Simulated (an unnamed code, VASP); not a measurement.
# Zr10C9 (C2/c) in two plane-wave programs, part 2 of 2

One calculation is typed for both programs; each brings its own data sets. How far apart do they land? Of the first pair: The structure shown is the start of the unnamed-code relaxation below; VASP solves that cell, so the two are compared at the walk's first step.

VASP 6.6.1 and the unnamed code.

So far. Step 3 (VASP: single point, PBEsol, start cell, pair 1): The run ends at a pressure of -5.34 GPa, with forces up to 0.077 eV/Å.

## (4) Side by side

Known differences besides the potentials themselves: the cutoff is 420 eV in the unnamed code and 520 eV in VASP (PREC = Accurate, projectors in real space); the unnamed code makes its cores anew for this functional, VASP keeps those of its PBE data sets. Total energies have different zeros and are not compared.

Forces on 10 of the 38 atoms, those with the largest forces and the largest differences (eV/Å; atoms numbered as in POSCAR):

```
atom         unnamed x, y, z            VASP x, y, z
 Zr2  -0.034, -0.033, -0.053  -0.024, -0.034, -0.044
 Zr3   -0.060, -0.048, 0.047   -0.053, -0.039, 0.041
 Zr4    0.060, 0.048, -0.047    0.053, 0.039, -0.041
 Zr5     0.034, 0.033, 0.053     0.024, 0.034, 0.044
 Zr6    -0.055, 0.040, 0.023    -0.045, 0.031, 0.016
 Zr8   0.055, -0.040, -0.023   0.045, -0.031, -0.016
 Zr9   -0.034, 0.033, -0.053   -0.024, 0.034, -0.044
Zr12   -0.055, -0.040, 0.023   -0.045, -0.031, 0.016
Zr14   0.060, -0.048, -0.047   0.053, -0.039, -0.041
Zr16    -0.060, 0.048, 0.047    -0.053, 0.039, 0.041
```

The forces differ by 5.4 meV/Å r.m.s., which is 20.7 % of the r.m.s. force of 0.026 eV/Å (both taken over all components).

## (5) the unnamed code: relaxation, PBEsol

This run makes the geometry at which the two programs are then compared. The cell compared in this pair holds 510.78 Å³, against 524.93 Å³ for the pair before.

The structure compared here is the end of the unnamed-code relaxation.

This is the run of step 2 again, met here at its other cell.

## (6) VASP: single point, PBEsol, relaxed cell, pair 2

The same cell, functional, mesh and smearing now go to VASP, with its own data sets.

INCAR reads:

```
SYSTEM = Zr10C9
PREC = Accurate
ENCUT = 600
EDIFF = 1E-06
NELM = 120
ISMEAR = -1
SIGMA = 0.05
LREAL = Auto
ALGO = Normal
GGA = PS
NBANDS = 184
LASPH = .TRUE.
LORBIT = 11
LWAVE = .FALSE.
LCHARG = .FALSE.
ISIF = 2
GGA_COMPAT = .FALSE.
KPAR = 4
```

POSCAR reads:

```
Zr10C9
1.0
    8.0863704272     -3.3112549196     -0.0001376401
    8.0863704272      3.3112549196     -0.0001376401
   -5.3879053362      0.0000000000      9.5380231184
Zr C
20 18
Direct
    0.4781094657      0.2235581830      0.0522068871
    0.9678430888      0.7211799529      0.0441842640
    0.3310098988      0.5640347536      0.3513915720
    0.6689901012      0.4359652464      0.6486084280
    0.0321569112      0.2788200471      0.9558157360
    0.8142306019      0.0817859350      0.3548164151
    0.3725928148      0.1234999071      0.2498318466
    0.1857693981      0.9182140650      0.6451835849
    0.7211799529      0.9678430888      0.5441842640
    0.5218905343      0.7764418170      0.9477931129
    0.8765000929      0.6274071852      0.2501681534
    0.0817859350      0.8142306019      0.8548164151
    0.2235581830      0.4781094657      0.5522068871
    0.4359652464      0.6689901012      0.1486084280
    0.7764418170      0.5218905343      0.4477931129
    0.5640347536      0.3310098988      0.8513915720
    0.1234999071      0.3725928148      0.7498318466
    0.9182140650      0.1857693981      0.1451835849
    0.2788200471      0.0321569112      0.4558157360
    0.6274071852      0.8765000929      0.7501681534
    0.3212261913      0.0760047113      0.8499865533
    0.6787738087      0.9239952887      0.1500134467
    0.8273887469      0.5749562422      0.8523991160
    0.0249250021      0.7765731317      0.4498022665
    0.1726112531      0.4250437578      0.1476008840
    0.3764611267      0.6235388733      0.7500000000
    0.5280322475      0.2755092334      0.4489547983
    0.7244907666      0.4719677525      0.0510452017
    0.0760047113      0.3212261913      0.3499865533
    0.4250437578      0.1726112531      0.6476008840
    0.2234268683      0.9750749979      0.0501977335
    0.5749562422      0.8273887469      0.3523991160
    0.7765731317      0.0249250021      0.9498022665
    0.9239952887      0.6787738087      0.6500134467
    0.4719677525      0.7244907666      0.5510452017
    0.2755092334      0.5280322475      0.9489547983
    0.6235388733      0.3764611267      0.2500000000
    0.9750749979      0.2234268683      0.5501977335
```

KPOINTS reads:

```
Automatic mesh
0
Gamma
7 7 4
0 0 0
```

Potentials, in the order of the species: Zr_sv and C (PBE family, release 64).

Started as:

```
> mpirun -np 4 vasp_std
```

Numbers of over 12 decimals in the logs are rounded to 6 here.

What it wrote:

```text
[banner, memory and clock lines left out]
running    4 mpi-ranks, on    1 nodes
[...]
[... a notice as in an earlier step ...]

 LDA part: xc-table for (Slater+PW92), standard interpolation
 POSCAR, INCAR and KPOINTS ok, starting setup
[...]
entering main loop
       N       E                     dE             d eps       ncg     rms          rms(c)
DAV:   1     0.353189038459E+04    0.35319E+04   -0.17728E+05 22080   0.191E+03
DAV:   2    -0.366163005965E+02   -0.35685E+04   -0.34502E+04 24504   0.539E+02
DAV:   3    -0.420287742658E+03   -0.38367E+03   -0.37603E+03 32024   0.142E+02
DAV:   4    -0.452791864266E+03   -0.32504E+02   -0.32408E+02 32184   0.353E+01
[...]
DAV:  14    -0.389950095341E+03    0.51865E-05   -0.27973E-05 29560   0.116E-02    0.735E-03
DAV:  15    -0.389950096958E+03   -0.16169E-05   -0.23924E-06 15952   0.517E-03    0.301E-03
DAV:  16    -0.389950096235E+03    0.72222E-06   -0.71548E-07 13872   0.239E-03
   1 F= -.38995010E+03 E0= -.38991375E+03  d E =-.726894E-01
```

OUTCAR, selected parts (step 6):

```text
  Total        0.5682112      0.5828520      0.5547240      0.0000000      0.0000000     -0.0067151
  in kB        1.7823375      1.8282619      1.7400314      0.0000000      0.0000000     -0.0210635
  external PRESSURE =       1.7835436 kB  Pullay stress =       0.0000000 kB

 POSITION                                       TOTAL-FORCE (eV/Angst)
 -----------------------------------------------------------------------------------
      5.39266     -0.84288      0.49785        -0.002939      0.004208     -0.001769
     13.42001     -0.81676      0.42120         0.011087      0.000640      0.008846
      5.34440      0.77160      3.35146         0.008753      0.010483     -0.007426
      5.44044     -0.77160      6.18629        -0.008753     -0.010483      0.007426
     -2.63517      0.81676      9.11655        -0.011087     -0.000640     -0.008846
      5.33380     -2.42531      3.38412         0.016038     -0.010386     -0.009033
      2.66552     -0.82481      2.38283         0.002418     -0.004492     -0.000973
      5.45103      2.42531      6.15362        -0.016038      0.010386      0.009033
     10.72605      0.81676      5.19021         0.011087     -0.000640      0.008846
      5.39218      0.84288      9.03989         0.002939     -0.004208      0.001769
     10.81327     -0.82481      2.38590        -0.002418     -0.004492      0.000973
      2.63985      2.42531      8.15314         0.016038      0.010386     -0.009033
      2.69871      0.84288      5.26687        -0.002939     -0.004208     -0.001769
      8.13439      0.77160      1.41728        -0.008753      0.010483      0.007426
[...]
-----------------------------------------------------------------------------------
    total drift:                                0.000000      0.000000     -0.000000

  FREE ENERGIE OF THE ION-ELECTRON SYSTEM (eV)
  ---------------------------------------------------
  free  energy   TOTEN  =      -389.9500962353 eV

  energy  without entropy=     -389.8774068074  energy(sigma->0) =     -389.91375152

[... 2 further parts left out ...]
[key lines of the parts left out:]
E-fermi :   9.4820
```

The run ends at a pressure of 0.18 GPa, with forces up to 0.021 eV/Å.

## (7) Comparison

What differs besides the data sets and the points named for the pairs above, as far as they apply: the cutoff is 420 eV in the unnamed code and 600 eV in VASP (PREC = Accurate, projectors in real space); the unnamed code's pressure holds a Pulay correction, VASP's none. Total energies have different zeros and are not compared.

Compared:

```
      quantity  unnamed  VASP  difference
pressure (GPa)   -0.02  0.18       -0.20
```

The largest component of a force difference here is 13 meV/Å.

## (8) Outcome

* r.m.s. force difference (single point, PBEsol, start cell, pair 1): 5.4 meV/Å
* difference in pressure (single point, PBEsol, relaxed cell, pair 2): -0.20 GPa

The r.m.s. force difference is 5.4 meV/Å (single point, PBEsol, start cell, pair 1), within the 12 meV/Å picked in this series as the mark of a large difference. How closely two codes agree says nothing of how well the functional describes the real material.

[Lines on the potential files, build, host, timing and source positions are cut from VASP's logs without a mark.]

[Logs are printed without paths, hosts, clocks, repeated set-up lines and the standing remarks that a program may print on its own settings, such as how far it seeks lower states.]

[Hosts, paths, dates, database ids (printed as entryN), source tags and the programs' standing remarks are cut or masked in the printed files.]

[VASP runs that did not converge can be left out without a line of their own.]
